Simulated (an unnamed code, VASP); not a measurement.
## Si (amorphous Si): VASP beside the unnamed code

Wanted: the spread between two codes on one cell, functional and k mesh. Of the first pair: The structure shown is the start of the unnamed-code relaxation below; VASP solves that cell, so the two are compared at the walk's first step.

Calculated with the unnamed code; plane waves, with VASP 6.6.1 beside it; PBE.

## 1. Set-up

The cell holds 169 atoms: 169 Si. Its edges and angles: a = 15.384 Å, b = 15.235 Å, c = 15.074 Å, α = 89.8°, β = 89.6°, γ = 88.1°. As first built, before any earlier steps moved the atoms or strained the cell (in the runner's words): 169 atoms (169 Si) placed at random at 2.26 g/cm^3, melted at 2500 K for 20 ps at fixed volume with the modified Tersoff potential (Kumagai, Izumi, Hara and Sakai, Comput. Mater. Sci. 39, 457 (2007)). Quenched from 2500 K to 300 K at 20 K/ps and fixed volume, held 5 ps. The density is a measured one.

## 2. The unnamed code: relaxation, PBE

The unnamed code runs on its default PAW (the set named soft_2) files.

The two programs are compared at the cell with which this relaxation starts, whose forces are those of its first step.

input.yaml reads:

```yaml
crystal:
  lattice:
    - [15.38148, 0.24682, 0.0478]
    - [0.24929, 15.23328, 0.02726]
    - [0.04828, 0.02726, 15.07424]
  atoms:
    - { symbol: Si, position: [0.94771, 0.86615, 0.33504] }
    - { symbol: Si, position: [0.31643, 0.97114, 0.30202] }
    - { symbol: Si, position: [0.15111, 0.48438, 0.68563] }
    - { symbol: Si, position: [0.72117, 0.79639, 0.49016] }
    - { symbol: Si, position: [0.43808, 0.63262, 0.84988] }
    - { symbol: Si, position: [0.49003, 0.39027, 0.92356] }
    - { symbol: Si, position: [0.60767, 0.01579, 0.47445] }
    - { symbol: Si, position: [0.52756, 0.45487, 0.37925] }
    - { symbol: Si, position: [0.25187, 0.8703, 0.64524] }
    - { symbol: Si, position: [0.19732, 0.264, 0.0388] }
    - { symbol: Si, position: [0.90762, 0.50795, 0.04856] }
    - { symbol: Si, position: [0.61834, 0.68692, 0.68893] }
    - { symbol: Si, position: [0.73747, 0.31241, 0.44951] }
    - { symbol: Si, position: [0.12876, 0.12572, 0.33281] }
    - { symbol: Si, position: [0.9422, 0.64988, 0.10112] }
    - { symbol: Si, position: [0.87412, 0.52744, 0.71106] }
    - { symbol: Si, position: [0.33362, 0.18486, 0.41697] }
    - { symbol: Si, position: [0.34658, 0.02941, 0.44259] }
    - { symbol: Si, position: [0.99164, 0.35355, 0.528] }
    - { symbol: Si, position: [0.47262, 0.74132, 0.95593] }
    - { symbol: Si, position: [0.90159, 0.47211, 0.30464] }
    - { symbol: Si, position: [0.56488, 0.99112, 0.87015] }
    - { symbol: Si, position: [0.77584, 0.43164, 0.88009] }
    - { symbol: Si, position: [0.64567, 0.58042, 0.00015] }
    - { symbol: Si, position: [0.75937, 0.51638, 0.33849] }
    - { symbol: Si, position: [0.93075, 0.49378, 0.56893] }
    - { symbol: Si, position: [0.37847, 0.24791, 0.71658] }
    - { symbol: Si, position: [0.84837, 0.68932, 0.88324] }
    - { symbol: Si, position: [0.13788, 0.88174, 0.45155] }
    - { symbol: Si, position: [0.18261, 0.17165, 0.84243] }
[... 133 atom lines left out ...]
    - { symbol: Si, position: [0.32146, 0.07314, 0.18516] }
    - { symbol: Si, position: [0.72336, 0.94395, 0.26075] }
    - { symbol: Si, position: [0.80086, 0.1669, 0.79398] }
    - { symbol: Si, position: [0.20749, 0.94517, 0.77807] }
    - { symbol: Si, position: [0.59335, 0.12385, 0.35961] }
    - { symbol: Si, position: [0.35893, 0.28201, 0.56343] }
kpoints:
  mp_grid: { grid: [1, 1, 1] }
hamiltonian:
  xc: pbe
scf:
  occupations: { method: gaussian, width: 0.025 }
output:
  forces: true
  eigenvalues: true
  stress: true
relax:
  f_tol: 0.05
  max_steps: 70
```

The run is started by

```
$ dft run input.yaml --threads 4 --pin off --max-ram 15872MiB --backend cpu --events-out ev --progress --plain --runs-dir out
```

Numbers of over 12 decimals in the logs are rounded to 6 here.

The program printed:

```text
Warning: output.stress: scf.convergence.dr2_threshold = 1e-7 eV (the SCF's general default) is looser than the 1.08e-8 eV advised for a printed stress (1e-10 eV for each atom of the cell: 169, of which 108 are counted). What an SCF threshold leaves in a stress goes as its square root, and in the free energy as the threshold itself, and one threshold admits the most on a small cell: [figures from the program's tests c [...]
Engine: dft, aarch64-unknown-linux-gnu
Pseudopotentials: kind: paw
Pseudopotential: Si, paw, valence charge 4, recommended cutoff 420 eV (normal), Si.paw
Functional definition: PBE
  parameter kappa = 0.804
  parameter beta = 0.066725
  exchange = pbe_x(kappa = kappa, mu = beta*pi^2/3)
  correlation = pbe_c(beta = beta)
Crystal: 169 atoms, lattice volume = 3531.078 Å³
Basis set: ecut = 420 eV, 69035 PW (Γ), exchange–correlation on 216×216×216 points (8 copies of the dense FFT grid, shifted against one another)
Bands: 507, of which v1, the nominal top of the filled ones, is band 338 counted from 1 (337 counted from 0)
Symmetry: 1 space group operations
Space group: P1 (ITA 1), of the structure as read, at distance tolerance 1.5e-4 Å
k-points: 1
Non-local potential: Si, projectors of the file, l = 0: 2, l = 1: 2, l = 2: 2
PAW form: soft (Blöchl's): semilocal exchange-correlation on the pseudo side does not see the compensation charge
PAW one-centre angular grid: Si, 110 points (default); XC on 64 Gauss nodes
Initial density: superposition of atomic densities (neutral atoms: chi_scale 0, normalization atom), corrected by the library's trained network
Initial wavefunctions: pseudopotential atomic-orbital guess
Functional: x = pbe(κ = 0.804, μ = 0.219515), c = pbe(β = 0.066725)
SCF iter   1: F=—  HF=-107411.053585 eV  |F-HF|=—  |Δ(HF+E_count)|=         —  Δρ=3.47e-3  dr2=1.85e0  ethr=1.77e-3  ⟨swp⟩=6.0  Hψ=2348  notcnv=0  defer=80
preconditioner: auto → Resta (q_TF=auto, 2.071 Å⁻¹)  ε∞=5.7  [insulator: Δε(μ)=0.167 eV  Ē_g=7.522 eV  σ=0.025 eV  W_gap=1.00  n_scr=508 (ndim 8)  ℏωp=16.2 eV  f_vac=0.006  D(μ)=0.00/eV (n_scr^D=0)  ε∞_Penn≈5.7]
SCF iter   2: F=—  HF=-107410.870887 eV  |F-HF|=—  |Δ(HF+E_count)|=   1.83e-1  Δρ=1.79e-3  dr2=2.88e-1  ethr=2.74e-4  ⟨swp⟩=1.0  Hψ=584  notcnv=0  defer=132
SCF iter   3: F=—  HF=-107410.842016 eV  |F-HF|=—  |Δ(HF+E_count)|=   2.89e-2  Δρ=4.47e-4  dr2=1.16e-2  ethr=4.27e-5  ⟨swp⟩=4.0  Hψ=665  notcnv=0  defer=161
SCF iter   4: F=—  HF=-107410.847895 eV  |F-HF|=—  |Δ(HF+E_count)|=   5.88e-3  Δρ=1.31e-4  dr2=2.01e-3  ethr=1.71e-6  ⟨swp⟩=3.0  Hψ=845  notcnv=0  defer=161
SCF iter   5: F=—  HF=-107410.849120 eV  |F-HF|=—  |Δ(HF+E_count)|=   1.23e-3  Δρ=5.08e-5  dr2=3.96e-4  ethr=2.98e-7  ⟨swp⟩=2.0  Hψ=526  notcnv=0  defer=161
SCF iter   6: F=—  HF=-107410.849418 eV  |F-HF|=—  |Δ(HF+E_count)|=   2.98e-4  Δρ=1.84e-5  dr2=5.93e-5  ethr=5.85e-8  ⟨swp⟩=2.0  Hψ=526  notcnv=0  defer=161
SCF iter   7: F=-107410.849468 eV  HF=-107410.849466 eV  |F-HF|=2.06e-6  |Δ(HF+E_count)|=   4.81e-5  Δρ=6.30e-6  dr2=6.24e-6  ethr=8.77e-9  ⟨swp⟩=17.0  Hψ=3077  notcnv=0
SCF 1 converged in 7 iterations: F = -107410.849468 eV  dr2 = 6.24e-6
  greatest PAW one-centre occupation: 0.690 electrons in one spin orbital (limit 2), on the Si atom at site 159 (counted from 0), in its partial waves of l = 0
relax step   1: F+E_penalty+E_count = -107410.84946840 eV  Δ(F+E_penalty+E_count) = +0.000e0 eV  max|allowed force component| = 1.665e-1 eV/Å  Δτ_max = 0.0000 Å  (7 SCF iters, dr2 threshold 6.25e-5 eV, accepted)
Initial density: handed on by an earlier stage of this run
Initial wavefunctions: those handed on with the density
iter 1 solved again at ethr=2.41e-6 eV; its pass at ethr=3.10e-3 eV (dr2=1.63e-2 eV) is discarded
SCF iter   1: F=—  HF=-107410.898089 eV  |F-HF|=—  |Δ(HF+E_count)|=         —  Δρ=6.86e-4  dr2=1.85e-2  ethr=2.41e-6  ⟨swp⟩=4.0  Hψ=1424  notcnv=0  defer=161
[...]
- { symbol: Si, position: [0.790257, 0.836818, 0.622859] }
    - { symbol: Si, position: [0.672402, 0.047512, 0.619954] }
    - { symbol: Si, position: [0.708730, 0.189452, 0.672557] }
    - { symbol: Si, position: [0.661458, 0.974519, 0.993455] }
    - { symbol: Si, position: [0.018276, 0.091755, 0.628271] }
    - { symbol: Si, position: [0.252597, 0.133062, 0.977621] }
    - { symbol: Si, position: [0.288443, 0.630729, 0.899202] }
    - { symbol: Si, position: [0.622252, 0.369018, 0.176130] }
    - { symbol: Si, position: [0.591073, 0.034145, 0.224779] }
    - { symbol: Si, position: [0.944904, 0.233574, 0.614064] }
    - { symbol: Si, position: [0.769902, 0.319842, 0.137048] }
    - { symbol: Si, position: [0.995977, 0.036314, 0.776267] }
    - { symbol: Si, position: [0.467667, 0.967404, 0.518035] }
    - { symbol: Si, position: [0.467138, 0.811696, 0.503333] }
    - { symbol: Si, position: [0.362966, 0.469614, 0.519715] }
    - { symbol: Si, position: [0.922570, 0.666424, 0.745891] }
    - { symbol: Si, position: [0.410115, 0.853488, 0.258956] }
    - { symbol: Si, position: [0.455972, 0.965697, 0.673255] }
    - { symbol: Si, position: [0.793380, 0.934589, 0.922602] }
    - { symbol: Si, position: [0.065198, 0.566261, 0.573631] }
    - { symbol: Si, position: [0.132994, 0.483370, 0.944874] }
    - { symbol: Si, position: [0.620388, 0.365450, 0.554920] }
    - { symbol: Si, position: [0.306292, 0.774768, 0.178814] }
    - { symbol: Si, position: [0.622618, 0.734871, 0.979710] }
[...]
- { symbol: Si, position: [0.765305, 0.842346, 0.148423] }
    - { symbol: Si, position: [0.802603, 0.545081, 0.484735] }
    - { symbol: Si, position: [0.320320, 0.072774, 0.185679] }
    - { symbol: Si, position: [0.722812, 0.943983, 0.261025] }
    - { symbol: Si, position: [0.802288, 0.167185, 0.794437] }
    - { symbol: Si, position: [0.208240, 0.944946, 0.778608] }
    - { symbol: Si, position: [0.593601, 0.124231, 0.359578] }
    - { symbol: Si, position: [0.358829, 0.283378, 0.563502] }
```

The job ended after 3.3 min (4 threads of Arm Neoverse V1, shared host; peak memory 4.5 GiB).

In the SCF lines HF is the Harris–Foulkes energy and dr2 the Hartree energy of the density residual, in eV; the loop may stop once dr2 is under the threshold and the program's other checks hold. Hψ counts applications of the Hamiltonian.

## 3. VASP: single point, PBE, start cell, pair 1

The same cell, functional, mesh and smearing now go to VASP, with its own data sets.

Lines of VASP's logs that name or quote its potential files are left out.

INCAR reads:

```
SYSTEM = Si
PREC = Accurate
ENCUT = 400
EDIFF = 1E-06
NELM = 120
ISMEAR = 0
SIGMA = 0.025
LREAL = Auto
ALGO = Normal
GGA = PE
NBANDS = 456
LORBIT = 11
LWAVE = .FALSE.
LCHARG = .FALSE.
ISIF = 2
LASPH = .TRUE.
GGA_COMPAT = .FALSE.
EFERMI = MIDGAP
```

POSCAR reads:

```
Si
1.0
   15.3814800000      0.2468200000      0.0478000000
    0.2492900000     15.2332800000      0.0272600000
    0.0482800000      0.0272600000     15.0742400000
Si
169
Direct
    0.9477112030      0.8661531006      0.3350409753
    0.3164274661      0.9711412345      0.3020186396
    0.1511068077      0.4843811382      0.6856314391
    0.7211726579      0.7963904261      0.4901619149
    0.4380827755      0.6326217759      0.8498812792
    0.4900322010      0.3902688099      0.9235581849
    0.6076695246      0.0157931576      0.4744466637
    0.5275627287      0.4548691190      0.3792484908
    0.2518671981      0.8703013950      0.6452422366
    0.1973226875      0.2639969293      0.0387993968
    0.9076193297      0.5079508626      0.0485576092
    0.6183408112      0.6869171216      0.6889314452
    0.7374724035      0.3124096320      0.4495107238
    0.1287581559      0.1257212881      0.3328073719
    0.9421986339      0.6498790759      0.1011226570
    0.8741216230      0.5274416210      0.7110566720
    0.3336210487      0.1848576955      0.4169705201
    0.3465791563      0.0294087869      0.4425915889
    0.9916387370      0.3535515998      0.5279975542
    0.4726232363      0.7413169398      0.9559288103
    0.9015907398      0.4721087550      0.3046411811
    0.5648814017      0.9911230955      0.8701520377
    0.7758424729      0.4316414705      0.8800873665
    0.6456725557      0.5804220165      0.0001469094
    0.7593696736      0.5163789451      0.3384930610
    0.9307516696      0.4937782874      0.5689274998
    0.3784683057      0.2479080387      0.7165768385
    0.8483719550      0.6893215209      0.8832390168
    0.1378794980      0.8817378351      0.4515500076
    0.1826116428      0.1716480727      0.8424300022
[... 133 atom lines left out ...]
    0.3214597452      0.0731431350      0.1851596062
    0.7233630184      0.9439497945      0.2607488786
    0.8008631707      0.1668968872      0.7939815958
    0.2074906137      0.9451724759      0.7780701745
    0.5933475407      0.1238503438      0.3596109540
    0.3589313384      0.2820108019      0.5634284360
```

KPOINTS reads:

```
Automatic mesh
0
Gamma
1 1 1
0 0 0
```

The projector-augmented-wave data sets are Si (PBE family, release 64).

The run is started by

```
$ export OMP_NUM_THREADS=3
$ mpirun -np 1 vasp_gam
```

The program printed:

```text
[banner, memory and clock lines left out]
running    1 mpi-ranks, on    1 nodes
[...]
Offloading initialized ...    1 GPUs detected
[...]
LDA part: xc-table for (Slater+PW92), standard interpolation
 POSCAR, INCAR and KPOINTS ok, starting setup
[...]
entering main loop
       N       E                     dE             d eps       ncg     rms          rms(c)
DAV:   1     0.288683305544E+04    0.28868E+04   -0.24955E+05   912   0.105E+03
DAV:   2    -0.525117299266E+03   -0.34120E+04   -0.31963E+04  1168   0.197E+02
DAV:   3    -0.880510384774E+03   -0.35539E+03   -0.34502E+03  1136   0.572E+01
DAV:   4    -0.892195933701E+03   -0.11686E+02   -0.11552E+02  1128   0.123E+01
[...]
DAV:  18    -0.875655412171E+03   -0.31636E-05   -0.23674E-06   792   0.194E-03    0.187E-03
DAV:  19    -0.875655413237E+03   -0.10666E-05   -0.72585E-07   712   0.118E-03    0.710E-04
DAV:  20    -0.875655413423E+03   -0.18598E-06   -0.19375E-07   576   0.635E-04
   1 F= -.87565541E+03 E0= -.87565528E+03  d E =-.276110E-03
```

Hardware: 1 × NVIDIA H100 80GB HBM3 (shared with other runs) with 1 MPI rank × 3 threads of AMD EPYC 7R13 (Zen 3), shared host.

OUTCAR, selected parts (step 3):

```text
  FREE ENERGIE OF THE ION-ELECTRON SYSTEM (eV)
  ---------------------------------------------------
  free  energy   TOTEN  =      -875.6554134233 eV

  energy  without entropy=     -875.6551373136  energy(sigma->0) =     -875.65527537
```

The run ends at a pressure of -0.87 GPa, with forces up to 0.17 eV/Å.

## 4. Side by side

Known differences besides the potentials themselves: the cutoff is 420 eV in the unnamed code and 400 eV in VASP (PREC = Accurate, projectors in real space). Total energies have different zeros and are not compared.

Forces on 10 of the 169 atoms, those with the largest forces and the largest differences (eV/Å; atoms numbered as in POSCAR):

| atom | unnamed code x, y, z | VASP x, y, z |
| --- | --- | --- |
| Si21 | -0.139, 0.067, 0.047 | -0.143, 0.067, 0.045 |
| Si33 | 0.153, 0.008, -0.078 | 0.154, 0.004, -0.082 |
| Si50 | 0.149, 0.025, -0.016 | 0.150, 0.027, -0.019 |
| Si61 | 0.054, 0.036, -0.018 | 0.056, 0.043, -0.021 |
| Si79 | 0.140, 0.014, 0.026 | 0.142, 0.010, 0.032 |
| Si97 | -0.127, 0.034, 0.079 | -0.132, 0.031, 0.080 |
| Si100 | -0.147, 0.045, 0.027 | -0.149, 0.043, 0.034 |
| Si118 | -0.167, 0.040, 0.024 | -0.168, 0.039, 0.022 |
| Si160 | 0.108, -0.025, 0.014 | 0.115, -0.019, 0.016 |
| Si169 | -0.025, 0.075, -0.051 | -0.024, 0.081, -0.046 |

The forces differ by 2.3 meV/Å r.m.s., which is 4.4 % of the r.m.s. force of 0.052 eV/Å (both taken over all components).

## 5. The unnamed code: relaxation, PBE

This run makes the geometry at which the two programs are then compared.

The structure compared here is the end of the unnamed-code relaxation.

This is the run of step 2 again, met here at its other cell.

## 6. VASP: single point, PBE, relaxed atoms in a fixed cell, pair 2

The same cell, functional, mesh and smearing now go to VASP, with its own data sets.

INCAR: that of step 3 with these lines changed.

```diff
@@ -2,3 +2,3 @@
 PREC = Accurate
-ENCUT = 400
+ENCUT = 500
 EDIFF = 1E-06
```

POSCAR reads:

```
Si
1.0
   15.3814800000      0.2468200000      0.0478000000
    0.2492900000     15.2332800000      0.0272600000
    0.0482800000      0.0272600000     15.0742400000
Si
169
Direct
    0.9475900000      0.8659900000      0.3351600000
    0.3155100000      0.9704200000      0.3026600000
    0.1510300000      0.4848600000      0.6847800000
    0.7203600000      0.7959200000      0.4900300000
    0.4382500000      0.6324200000      0.8497900000
    0.4905400000      0.3902100000      0.9245300000
    0.6068600000      0.0159200000      0.4748300000
    0.5275000000      0.4545900000      0.3793300000
    0.2521700000      0.8694900000      0.6456000000
    0.1975100000      0.2641900000      0.0387200000
    0.9077800000      0.5081300000      0.0482800000
    0.6179700000      0.6871400000      0.6892100000
    0.7378500000      0.3122100000      0.4488700000
    0.1289300000      0.1258600000      0.3328300000
    0.9418200000      0.6503600000      0.1010600000
    0.8733200000      0.5274800000      0.7106600000
    0.3328900000      0.1846600000      0.4169900000
    0.3459000000      0.0289100000      0.4433800000
    0.9919500000      0.3538300000      0.5278300000
    0.4730100000      0.7409100000      0.9561100000
    0.9002900000      0.4721600000      0.3043000000
    0.5642100000      0.9906700000      0.8705500000
    0.7761200000      0.4319200000      0.8800300000
    0.6464200000      0.5807200000      0.9995600000
    0.7590500000      0.5162600000      0.3377700000
    0.9304300000      0.4940800000      0.5685300000
    0.3785900000      0.2482800000      0.7172000000
    0.8482300000      0.6901800000      0.8830100000
    0.1373600000      0.8816200000      0.4522700000
    0.1829000000      0.1713300000      0.8420000000
[... 133 atom lines left out ...]
    0.3203200000      0.0727700000      0.1856800000
    0.7228100000      0.9439800000      0.2610300000
    0.8022900000      0.1671900000      0.7944400000
    0.2082400000      0.9449500000      0.7786100000
    0.5936000000      0.1242300000      0.3595800000
    0.3588300000      0.2833800000      0.5635000000
```

KPOINTS is that of step 3.

The program printed:

```text
[... set-up lines as in an earlier step ...]
 entering main loop
       N       E                     dE             d eps       ncg     rms          rms(c)
DAV:   1     0.322574688261E+04    0.32257E+04   -0.28517E+05   912   0.126E+03
DAV:   2    -0.474878340116E+03   -0.37006E+04   -0.34809E+04  1144   0.212E+02
DAV:   3    -0.877724276218E+03   -0.40285E+03   -0.39008E+03  1136   0.612E+01
DAV:   4    -0.892341851028E+03   -0.14618E+02   -0.14422E+02  1144   0.135E+01
[...]
DAV:  17    -0.875731029290E+03   -0.10064E-04   -0.70300E-06  1056   0.322E-03    0.441E-03
DAV:  18    -0.875731032304E+03   -0.30133E-05   -0.23418E-06   776   0.198E-03    0.187E-03
DAV:  19    -0.875731033231E+03   -0.92782E-06   -0.74678E-07   712   0.123E-03
   1 F= -.87573103E+03 E0= -.87573093E+03  d E =-.215496E-03
```

Hardware: 1 × NVIDIA H100 80GB HBM3 (shared with other runs) with 1 MPI rank × 3 threads of AMD EPYC 7R13 (Zen 3), shared host.

From OUTCAR (step 6):

```text
  FREE ENERGIE OF THE ION-ELECTRON SYSTEM (eV)
  ---------------------------------------------------
  free  energy   TOTEN  =      -875.7310332314 eV

  energy  without entropy=     -875.7308177350  energy(sigma->0) =     -875.73092548
```

The run ends at a pressure of -0.75 GPa, with forces up to 0.040 eV/Å.

## 7. Side by side

What differs besides the data sets and the points named for the pairs above, as far as they apply: the cutoff is 420 eV in the unnamed code and 500 eV in VASP (PREC = Accurate, projectors in real space). Total energies have different zeros and are not compared.

The two programs side by side:

| quantity | unnamed code | VASP | difference |
| --- | --- | --- | --- |
| pressure (GPa) | -0.68 | -0.75 | +0.07 |
| gap on the k mesh (eV) | 0.110 | 0.110 | -0.001 |

The largest component of a force difference here is 10 meV/Å. A gap on the mesh is an upper bound, since the band edges may lie between its points.

## 8. Summary of results

```json
{"r.m.s. force difference (single point, PBE, start cell, pair 1)": "2.3 meV/Å", "difference in gap on the k mesh (single point, PBE, relaxed atoms in a fixed cell, pair 2)": "-5.4e-4 eV"}
```

What this shows: The r.m.s. force difference is 2.3 meV/Å (single point, PBE, start cell, pair 1), within the 12 meV/Å picked in this series as the mark of a large difference. Such differences can come from data sets, numerical settings and the points named under the comparisons, not from the functional's error against experiment.

[Lines on the potential files, build, host, timing and source positions are cut from VASP's logs without a mark.]

[Logs are printed without paths, hosts, clocks, repeated set-up lines and the standing remarks that a program may print on its own settings, such as how far it seeks lower states.]

[Hosts, paths, dates, database ids (printed as entryN), source tags and the programs' standing remarks are cut or masked in the printed files.]

[VASP runs that did not converge can be left out without a line of their own.]
